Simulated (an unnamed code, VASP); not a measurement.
# Ta24Al24O95 (V_O1): VASP beside the unnamed code

One calculation is typed for both programs; each brings its own data sets. How far apart do they land? The cell is taken from a series of runs on this material, whose earlier steps may have relaxed, scaled, displaced or heated it; both programs get it as it stands.

Calculated with the unnamed code; plane waves, with VASP 6.6.1 beside it; LDA.

## (1) Set-up

The cell holds 143 atoms: 24 Ta, 24 Al and 95 O. Its edges and angles: a = 11.250 Å, b = 12.622 Å, c = 12.806 Å, α = 106.9°, β = 90.0°, γ = 107.3°. It derives from TaAlO4 (TaAlO4 (C2/m)). Nearest the centre at fractional (0.314, 0.442, 0.567): Al27 at 1.74 Å, Ta16 at 1.84 Å, Ta1 at 2.23 Å, O56 at 2.50 Å, O99 at 2.50 Å, O61 at 2.61 Å, O49 at 2.79 Å, O80 at 2.79 Å.

## (2) the unnamed code: single point, LDA

Unnamed-code runs on norm-conserving files, of PseudoDojo where its log says so.

A single point takes one fixed geometry, so differences don't come from the geometry; what else differs is listed under the comparison.

File input.yaml:

```yaml
crystal:
  lattice:
    - [0.0, -11.24972198, 0.0]
    - [-12.05177286, 3.74990733, -0.00203299]
    - [3.90277822, 0.0, -12.1971294]
  atoms:
    - { symbol: Ta, position: [0.29834239497, 0.39496059195, 0.38441345792] }
    - { symbol: Ta, position: [0.03581717788, 0.10696988965, 0.11599423874] }
    - { symbol: Al, position: [0.26679024878, 0.29999195167, 0.08947306286] }
    - { symbol: Al, position: [0.0667131405, 0.2028444856, 0.4109928686] }
[... 3 atom lines left out ...]
    - { symbol: O, position: [0.02082220569, 0.05960199166, 0.43287650741] }
    - { symbol: O, position: [0.04935808257, 0.1438919536, 0.26355375128] }
[... 2 atom lines left out ...]
    - { symbol: O, position: [0.24742973875, 0.24225694658, 0.4318667061] }
[... 3 atom lines left out ...]
    - { symbol: Al, position: [0.0672177525, 0.20124867136, 0.91009881634] }
    - { symbol: O, position: [0.11962554315, 0.35864825948, 0.89782086271] }
[... 6 atom lines left out ...]
    - { symbol: Ta, position: [0.29836233495, 0.89514750994, 0.38372163068] }
[... 1 atom line left out ...]
    - { symbol: Al, position: [0.26698378592, 0.79943171989, 0.08895986947] }
    - { symbol: Al, position: [0.06730954972, 0.70188115292, 0.41006506808] }
[... 3 atom lines left out ...]
    - { symbol: O, position: [0.01970611027, 0.55882861929, 0.43272042645] }
[... 2 atom lines left out ...]
    - { symbol: O, position: [0.08796345242, 0.76325742648, 0.07048614516] }
    - { symbol: O, position: [0.24572302179, 0.73807557568, 0.42820598916] }
[... 2 atom lines left out ...]
    - { symbol: Al, position: [0.26783035445, 0.79970763264, 0.58865276596] }
    - { symbol: Al, position: [0.06702993922, 0.70120335787, 0.91005366167] }
    - { symbol: O, position: [0.11979206462, 0.85894300438, 0.89823882681] }
[... 2 atom lines left out ...]
    - { symbol: O, position: [0.01921467012, 0.55822995151, 0.93273096481] }
[... 5 atom lines left out ...]
    - { symbol: Ta, position: [0.36883139994, 0.10649819256, 0.11563803483] }
[... 2 atom lines left out ...]
    - { symbol: O, position: [0.45345592384, 0.36032297891, 0.39978036569] }
    - { symbol: O, position: [0.5472950641, 0.14220576423, 0.10134256118] }
    - { symbol: O, position: [0.64757246408, 0.44275496133, 0.06667040405] }
[... 1 atom line left out ...]
    - { symbol: O, position: [0.37980280975, 0.143434106, 0.26322698662] }
[... 1 atom line left out ...]
    - { symbol: O, position: [0.42101300382, 0.26288429528, 0.07038197762] }
[... 2 atom lines left out ...]
    - { symbol: Ta, position: [0.36851077808, 0.10768109507, 0.61534207076] }
    - { symbol: Al, position: [0.60072392183, 0.30038987533, 0.58942614736] }
[... 4 atom lines left out ...]
    - { symbol: O, position: [0.35321615611, 0.0577250924, 0.9323440493] }
[... 5 atom lines left out ...]
    - { symbol: Ta, position: [0.3687191293, 0.60614924771, 0.11545722732] }
[... 2 atom lines left out ...]
    - { symbol: O, position: [0.45290186821, 0.8590876261, 0.39751687581] }
[... 3 atom lines left out ...]
    - { symbol: O, position: [0.38040067947, 0.64120212465, 0.26281547249] }
[... 2 atom lines left out ...]
    - { symbol: O, position: [0.57947754684, 0.73767089005, 0.42805896276] }
[... 3 atom lines left out ...]
    - { symbol: Al, position: [0.39950399747, 0.69868504095, 0.90772654151] }
[... 2 atom lines left out ...]
    - { symbol: O, position: [0.646810224, 0.94269011379, 0.56639437727] }
[... 2 atom lines left out ...]
    - { symbol: O, position: [0.6190222046, 0.85767806758, 0.7357016968] }
    - { symbol: O, position: [0.42060399003, 0.7619788954, 0.5675895967] }
[... 4 atom lines left out ...]
    - { symbol: Al, position: [0.73378250059, 0.20127906968, 0.40959622479] }
[... 5 atom lines left out ...]
    - { symbol: O, position: [0.95346800101, 0.3589552785, 0.23648494467] }
[... 1 atom line left out ...]
    - { symbol: O, position: [0.91260019551, 0.23820712084, 0.42851315625] }
    - { symbol: Ta, position: [0.9647019448, 0.39443159802, 0.88385403797] }
[... 1 atom line left out ...]
    - { symbol: Al, position: [0.9328044969, 0.30044324186, 0.58949480726] }
[... 8 atom lines left out ...]
    - { symbol: O, position: [0.91260200951, 0.23765438136, 0.92882658712] }
[... 2 atom lines left out ...]
    - { symbol: Al, position: [0.9333400152, 0.79996288968, 0.08947855222] }
[... 2 atom lines left out ...]
    - { symbol: O, position: [0.88086208872, 0.64251428481, 0.10091045286] }
[... 5 atom lines left out ...]
    - { symbol: O, position: [0.91300413744, 0.73882744288, 0.42948725952] }
[... 8 atom lines left out ...]
    - { symbol: O, position: [0.71440046322, 0.64220656701, 0.7626743841] }
[... 2 atom lines left out ...]
    - { symbol: O, position: [0.9127439426, 0.73811922009, 0.92889495164] }
  symmetry: { detect: false }
basis:
  xc_grid: 2
  ecutwfc: 820
hamiltonian:
  xc: lda
  pseudopotentials: { kind: nc }
kpoints:
  mp_grid: { grid: [1, 1, 1] }
scf:
  occupations: { method: fermi_dirac, width: 0.01 }
  max_iter: 120
  lower_state_search: "off"
  n_extra_bands: 117
  convergence: { dr2_threshold: "1.0e-12 eV" }
output:
  orbitals: { bands: [v30, c30], seedname: "../cc1.nc3" }
checkpoint:
  read: "../cc1.nc0.run"
  write: "../cc1.nc3.run"
  compress: false
  write_wavefunctions: false
  write_every: 100000
```

Launch:

```sh
$ dft run input.yaml --threads 4 --pin off --max-ram 15073MiB --backend cpu --events-out ev --progress --plain --runs-dir out
```

What it wrote:

```text
Warning: basis.ecutwfc = 820 eV is below the records' recommended 1142.878222 eV, and the density's cutoff is lower with it unless basis.ecutrho_ratio is high enough to keep the records' density cutoff: compare with a run at a higher cutoff
Warning: checkpoint.read: the run can stay near the saved state's solution: 143 site(s) moved relative to the saved geometry (max |Δs| = 9.695e-4 fractional); the SCF starts from the saved state under `checkpoint.density_extrapolation: transplant`, in force with no word given; its orbitals are not used off its sites. A run without `checkpoint.read` takes nothing of the state. A lower free energy from it at the same positions (and U, V and field ramp, if any) shows a solution that this start missed, and an equal or higher one rules none out (checkpoint.read, Limitations, in the input reference)
scf.n_extra_bands = 117 over 477 filled bands (N_el = 954.0): the run solves 594 bands
Engine: dft, aarch64-unknown-linux-gnu
Pseudopotentials: kind: nc
Pseudopotential: Ta, nc, valence charge 13, recommended cutoff 789.130201 eV (normal), Ta.nc.paw (PseudoDojo's, or run here from an input of PseudoDojo's: the run reads no file of this project's for it)
Pseudopotential: Al, nc, valence charge 3, recommended cutoff 598.650497 eV (normal), Al.nc.paw (PseudoDojo's, or run here from an input of PseudoDojo's: the run reads no file of this project's for it)
Pseudopotential: O, nc, valence charge 6, recommended cutoff 1142.878222 eV (normal), O.nc.paw (PseudoDojo's, or run here from an input of PseudoDojo's: the run reads no file of this project's for it)
Functional definition: SPW92
  exchange = slater_x
  correlation = pw_c
Crystal: 143 atoms, lattice volume = 1653.765 Å³
Basis set: ecut = 820 eV, 88201 PW (Γ), exchange–correlation on 216×240×240 points (8 copies of the dense FFT grid, shifted against one another)
Bands: 594, of which v1, the nominal top of the filled ones, is band 477 counted from 1 (476 counted from 0)
Symmetry: 1 space group operations
k-points: 1
Non-local potential: Ta, projectors of the file, l = 0: 2, l = 1: 2, l = 2: 2, l = 3: 2
Non-local potential: Al, projectors of the file, l = 0: 2, l = 1: 2, l = 2: 2
Non-local potential: O, projectors of the file, l = 0: 2, l = 1: 2, l = 2: 1
Initial density: read from a saved state, or passed on in memory by an earlier SCF of this step, an earlier step, the calling program or the single point that the run made first, carried with its atoms to this geometry
Initial wavefunctions: pseudopotential atomic-orbital guess
Functional: x = slater, c = lda
iter 1 solved again at ethr=4.56e-7 eV; its pass at ethr=3.10e-3 eV (dr2=4.35e-3 eV) is discarded
SCF iter   1: F=—  HF=-86992.529840 eV  |F-HF|=—  |Δ(HF+E_count)|=         —  Δρ=3.45e-4  dr2=1.66e-3  ethr=4.56e-7  ⟨swp⟩=5.0  Hψ=5171  notcnv=0
preconditioner: auto → Resta (q_TF=auto, 2.489 Å⁻¹)  ε∞=5.0  [insulator: Δε(μ)=1.528 eV  Ē_g=12.575 eV  σ=0.010 eV  W_gap=1.00  n_scr=426 (ndim 8)  ℏωp=25.2 eV  f_vac=0.090  D(μ)=0.00/eV (n_scr^D=0)  ε∞_Penn≈5.0]
SCF iter   2: F=—  HF=-86992.529488 eV  |F-HF|=—  |Δ(HF+E_count)|=   3.52e-4  Δρ=1.60e-4  dr2=2.72e-4  ethr=1.74e-7  ⟨swp⟩=2.0  Hψ=1048  notcnv=0
SCF iter   3: F=—  HF=-86992.529397 eV  |F-HF|=—  |Δ(HF+E_count)|=   9.07e-5  Δρ=6.00e-5  dr2=5.84e-5  ethr=2.85e-8  ⟨swp⟩=2.0  Hψ=981  notcnv=0
SCF iter   4: F=—  HF=-86992.529768 eV  |F-HF|=—  |Δ(HF+E_count)|=   3.71e-4  Δρ=2.08e-5  dr2=9.86e-6  ethr=6.12e-9  ⟨swp⟩=2.0  Hψ=1048  notcnv=0
SCF iter   5: F=—  HF=-86992.529766 eV  |F-HF|=—  |Δ(HF+E_count)|=   2.14e-6  Δρ=7.05e-6  dr2=1.21e-6  ethr=1.03e-9  ⟨swp⟩=2.0  Hψ=902  notcnv=0
SCF iter   6: F=—  HF=-86992.529766 eV  |F-HF|=—  |Δ(HF+E_count)|=   1.91e-7  Δρ=4.71e-6  dr2=3.33e-7  ethr=1.27e-10  ⟨swp⟩=2.0  Hψ=1049  notcnv=0
SCF iter   7: F=—  HF=-86992.529766 eV  |F-HF|=—  |Δ(HF+E_count)|=   5.78e-8  Δρ=1.35e-6  dr2=3.53e-8  ethr=3.49e-11  ⟨swp⟩=3.0  Hψ=957  notcnv=0
SCF iter   8: F=—  HF=-86992.529766 eV  |F-HF|=—  |Δ(HF+E_count)|=  4.95e-10  Δρ=5.06e-7  dr2=4.71e-9  ethr=3.70e-12  ⟨swp⟩=2.0  Hψ=1063  notcnv=0
SCF iter   9: F=—  HF=-86992.529766 eV  |F-HF|=—  |Δ(HF+E_count)|=  3.93e-10  Δρ=3.15e-7  dr2=1.62e-9  ethr=1.00e-12  ⟨swp⟩=2.0  Hψ=913  notcnv=0
SCF iter  10: F=—  HF=-86992.529766 eV  |F-HF|=—  |Δ(HF+E_count)|=  8.73e-11  Δρ=7.42e-8  dr2=1.18e-10  ethr=1.00e-12  ⟨swp⟩=1.0  Hψ=594  notcnv=0
SCF iter  11: F=—  HF=-86992.529766 eV  |F-HF|=—  |Δ(HF+E_count)|=  7.28e-11  Δρ=5.95e-8  dr2=5.52e-11  ethr=1.00e-12  ⟨swp⟩=1.0  Hψ=594  notcnv=0
SCF iter  12: F=—  HF=-86992.529766 eV  |F-HF|=—  |Δ(HF+E_count)|=  2.91e-11  Δρ=1.90e-8  dr2=5.59e-12  ethr=1.00e-12  ⟨swp⟩=1.0  Hψ=594  notcnv=0
SCF iter  13: F=—  HF=-86992.529766 eV  |F-HF|=—  |Δ(HF+E_count)|=  2.91e-11  Δρ=9.57e-9  dr2=1.36e-12  ethr=1.00e-12  ⟨swp⟩=4.0  Hψ=1645  notcnv=0
SCF iter  14: F=-86992.529766 eV  HF=-86992.529766 eV  |F-HF|=0.00e0  |Δ(HF+E_count)|=  2.91e-11  Δρ=4.79e-9  dr2=3.36e-13  ethr=1.00e-12  ⟨swp⟩=3.0  Hψ=1398  notcnv=0
Converged-ψ floor refinement (derivative, response, wavefunction or occupation consumer): ⟨swp⟩=13.0  Hψ=1419  notcnv=0
SCF 1 converged in 14 iterations: F = -86992.529766 eV  dr2 = 3.36e-13
SCF converged after 14 iterations
Free energy (F): -86992.529766 eV
Harris-Foulkes:  -86992.529766 eV  (|F-HF|=0.00e0)
Internal energy: -86992.529766 eV  (E = F + TS)
E sigma→0 (E₀):  -86992.529766 eV
Fermi energy:    9.848013 eV
--- Per-component energies (eV) ---
  E_band       = -6432.600790
  E_kinetic    = 40649.109480
  E_local      = -72319.003203  (includes V_loc(G=0)·N_el)
  E_nonlocal   = -3831.912902
  E_hartree    = 24311.575629
  E_xc         = -21084.836350
  E_vxc        = -19553.945421  (∫ρ·V_xc dr)
  E_ewald      = -54717.462421
  E_smearing   = -0.000000  (= −TS)
  E_closure    = 0.000000  (closes the sum)
  Σ components = -86992.529766   (vs F -86992.529766, Δ=0.00e0)
--- Band table (eV) ---
  k-point 0: bands = [... 473 lower, 6.3579, 6.4511, 6.4577, 9.0821, 10.6139, 10.6729, 10.7598, 10.9371, ... 113 higher]
```

It took 2.6 min on 4 threads of Arm Neoverse V1, shared host; peak memory 5.2 GiB.

Reading the cycles: dr2 is the Hartree energy of the density residual (eV), the measure of convergence; HF is the Harris–Foulkes estimate of the energy, which meets the free energy F at convergence.

## (3) VASP: single point, LDA

The same cell, functional (in two slightly different forms), mesh and smearing now go to VASP, with its own data sets.

Lines of VASP's logs that name or quote its potential files are left out.

File INCAR:

```
SYSTEM = Ta24Al24O95
PREC = Accurate
ENCUT = 520
EDIFF = 1E-06
NELM = 120
ISMEAR = -1
SIGMA = 0.01
LREAL = Auto
ALGO = Normal
GGA = PW92
NBANDS = 553
LASPH = .TRUE.
LORBIT = 11
LWAVE = .FALSE.
LCHARG = .FALSE.
ISIF = 2
GGA_COMPAT = .FALSE.
EFERMI = MIDGAP
```

File POSCAR:

```
Ta24Al24O95
1.0
    0.0000000000    -11.2497219756      0.0000000000
  -12.0517728624      3.7499073252     -0.0020329923
    3.9027782187      0.0000000000    -12.1971294045
Ta Al O
24 24 95
Direct
    0.2983423950      0.3949605920      0.3844134579
    0.0358171779      0.1069698897      0.1159942387
    0.2981352338      0.3942907081      0.8834192213
    0.0368506628      0.1081042705      0.6156780346
[... 3 atom lines left out ...]
    0.0358503403      0.6069671609      0.6155804559
    0.6318533909      0.3950179464      0.3837413724
[... 2 atom lines left out ...]
    0.3685107781      0.1076810951      0.6153420708
[... 3 atom lines left out ...]
    0.3674898762      0.6025681588      0.6140600345
    0.9648579416      0.3950753828      0.3838085856
[... 6 atom lines left out ...]
    0.7022296802      0.6068992757      0.6155035980
[... 1 atom line left out ...]
    0.0667131405      0.2028444856      0.4109928686
    0.2691712480      0.3071074762      0.5893464954
[... 3 atom lines left out ...]
    0.2678303544      0.7997076326      0.5886527660
[... 2 atom lines left out ...]
    0.4018050910      0.2025868612      0.4107351987
    0.6007239218      0.3003898753      0.5894261474
[... 2 atom lines left out ...]
    0.4002149534      0.7010517250      0.4097661783
    0.5984037485      0.7991648080      0.5885175143
    0.3995039975      0.6986850409      0.9077265415
[... 2 atom lines left out ...]
    0.9328044969      0.3004432419      0.5894948073
[... 5 atom lines left out ...]
    0.1201926949      0.3605211863      0.3999875373
[... 2 atom lines left out ...]
    0.0208222057      0.0596019917      0.4328765074
    0.0493580826      0.1438919536      0.2635537513
    0.2871632055      0.3613315945      0.2367744114
[... 1 atom line left out ...]
    0.2474297388      0.2422569466      0.4318667061
[... 1 atom line left out ...]
    0.2152330148      0.1454904574      0.6017631894
[... 2 atom lines left out ...]
    0.2879810441      0.3639153662      0.7359764309
    0.0880169212      0.2655465546      0.5710130515
[... 4 atom lines left out ...]
    0.0197061103      0.5588286193      0.4327204265
[... 5 atom lines left out ...]
    0.2148138833      0.6397249918      0.6011617631
[... 2 atom lines left out ...]
    0.0472255307      0.6422909299      0.7627566101
[... 3 atom lines left out ...]
    0.4534559238      0.3603229789      0.3997803657
[... 2 atom lines left out ...]
    0.3522333421      0.0593190066      0.4326333349
[... 3 atom lines left out ...]
    0.5795273797      0.2381150752      0.4283945289
[... 2 atom lines left out ...]
    0.6495052083      0.4431164957      0.5663571472
[... 2 atom lines left out ...]
    0.6205315742      0.3593914883      0.7366192362
    0.4223242240      0.2653908515      0.5708409938
[... 4 atom lines left out ...]
    0.3526272380      0.5582185015      0.4347871520
[... 5 atom lines left out ...]
    0.5449581572      0.6395471582      0.6010596906
[... 1 atom line left out ...]
    0.3525186669      0.5577186908      0.9335878825
    0.3767888249      0.6305935643      0.7608619725
[... 1 atom line left out ...]
    0.4206039900      0.7619788954      0.5675895967
[... 8 atom lines left out ...]
    0.9126001955      0.2382071208      0.4285131562
[... 2 atom lines left out ...]
    0.9791873537      0.4431758792      0.5664313089
[... 2 atom lines left out ...]
    0.9523933451      0.3593608982      0.7366870503
[... 5 atom lines left out ...]
    0.6863320291      0.5587751537      0.4326805628
[... 8 atom lines left out ...]
    0.7144004632      0.6422065670      0.7626743841
[... 2 atom lines left out ...]
    0.9127439426      0.7381192201      0.9288949516
```

File KPOINTS:

```
Automatic mesh
0
Gamma
1 1 1
0 0 0
```

Potentials, in the order of the species: Ta_pv, Al and O (LDA family, release 64).

Launch:

```sh
$ export OMP_NUM_THREADS=3
$ mpirun -np 1 vasp_gam
```

What it wrote:

```text
[banner, memory and clock lines left out]
running    1 mpi-ranks, on    1 nodes
[...]
Offloading initialized ...    1 GPUs detected
[...]
|                                                                             |
|               ----> ADVICE to this user running VASP <----                  |
|                                                                             |
|     You enforced a specific xc type in the INCAR file but a different       |
|     [... a line on the potential file left out ...]
|     I HOPE YOU KNOW WHAT YOU ARE DOING!                                     |
|                                                                             |

 LDA part: xc-table for (Slater(with rela. corr.)+PW92), standard interpolation
 POSCAR, INCAR and KPOINTS ok, starting setup
[...]
entering main loop
       N       E                     dE             d eps       ncg     rms          rms(c)
DAV:   1     0.115021539399E+05    0.11502E+05   -0.54887E+05  1106   0.172E+03
DAV:   2    -0.227157931643E+03   -0.11729E+05   -0.11206E+05  1450   0.481E+02
DAV:   3    -0.157333174468E+04   -0.13462E+04   -0.13320E+04  1227   0.174E+02
DAV:   4    -0.161350819894E+04   -0.40176E+02   -0.39966E+02  1308   0.308E+01
[...]
DAV:  16    -0.138087812152E+04   -0.35397E-05   -0.52907E-05  1180   0.138E-02    0.901E-03
DAV:  17    -0.138087812581E+04   -0.42902E-05   -0.16573E-05  1212   0.687E-03    0.502E-03
DAV:  18    -0.138087812636E+04   -0.54563E-06   -0.13896E-06   652   0.233E-03
   1 F= -.13808781E+04 E0= -.13808781E+04  d E =0.000000E+00
```

Parts of OUTCAR (step 3):

```text
  FREE ENERGIE OF THE ION-ELECTRON SYSTEM (eV)
  ---------------------------------------------------
  free  energy   TOTEN  =     -1380.8781263553 eV

  energy  without entropy=    -1380.8781263553  energy(sigma->0) =    -1380.87812636
```

The run ends at a pressure of 0.74 GPa, with forces up to 0.28 eV/Å.

## (4) Differences

Known differences besides the potentials themselves: the two LDA forms differ slightly; the data sets hold 954 valence electrons in the unnamed code (on norm-conserving files, of PseudoDojo where its log says so) and 906 in VASP; the cutoff is 820 eV in the unnamed code and 520 eV in VASP (PREC = Accurate, projectors in real space); VASP's log shows a relativistic correction to its local exchange, the unnamed code's none; the unnamed code's log warns that its cutoff lies below the recommended one. Total energies have different zeros and are not compared.

Compared:

```
              quantity  unnamed  VASP  difference
gap on the k mesh (eV)   1.532  1.499      +0.033
```

A gap on the mesh is an upper bound, since the band edges may lie between its points; neither run holds spin-orbit coupling, which can move the band edges of a compound of Ta.

## (5) What came out

```json
{"difference in gap on the k mesh (single point, LDA)": "0.033 eV"}
```

**Reading.** The difference in gap on the k mesh is 0.033 eV (single point, LDA), within the 0.08 eV picked in this series as the mark of a large difference. The data sets hold unlike numbers of valence electrons (954 in the unnamed code and 906 in VASP), so part of the differences may come from the potentials. Such differences can come from data sets, numerical settings and the points named under the comparisons, not from the functional's error against experiment.

[Lines on the potential files, build, host, timing and source positions are cut from VASP's logs without a mark.]

[Logs are printed without paths, hosts, clocks, repeated set-up lines and the standing remarks that a program may print on its own settings, such as how far it seeks lower states.]

[Hosts, paths, dates, database ids (printed as entryN), source tags and the programs' standing remarks are cut or masked in the printed files.]

[VASP runs that did not converge can be left out without a line of their own.]
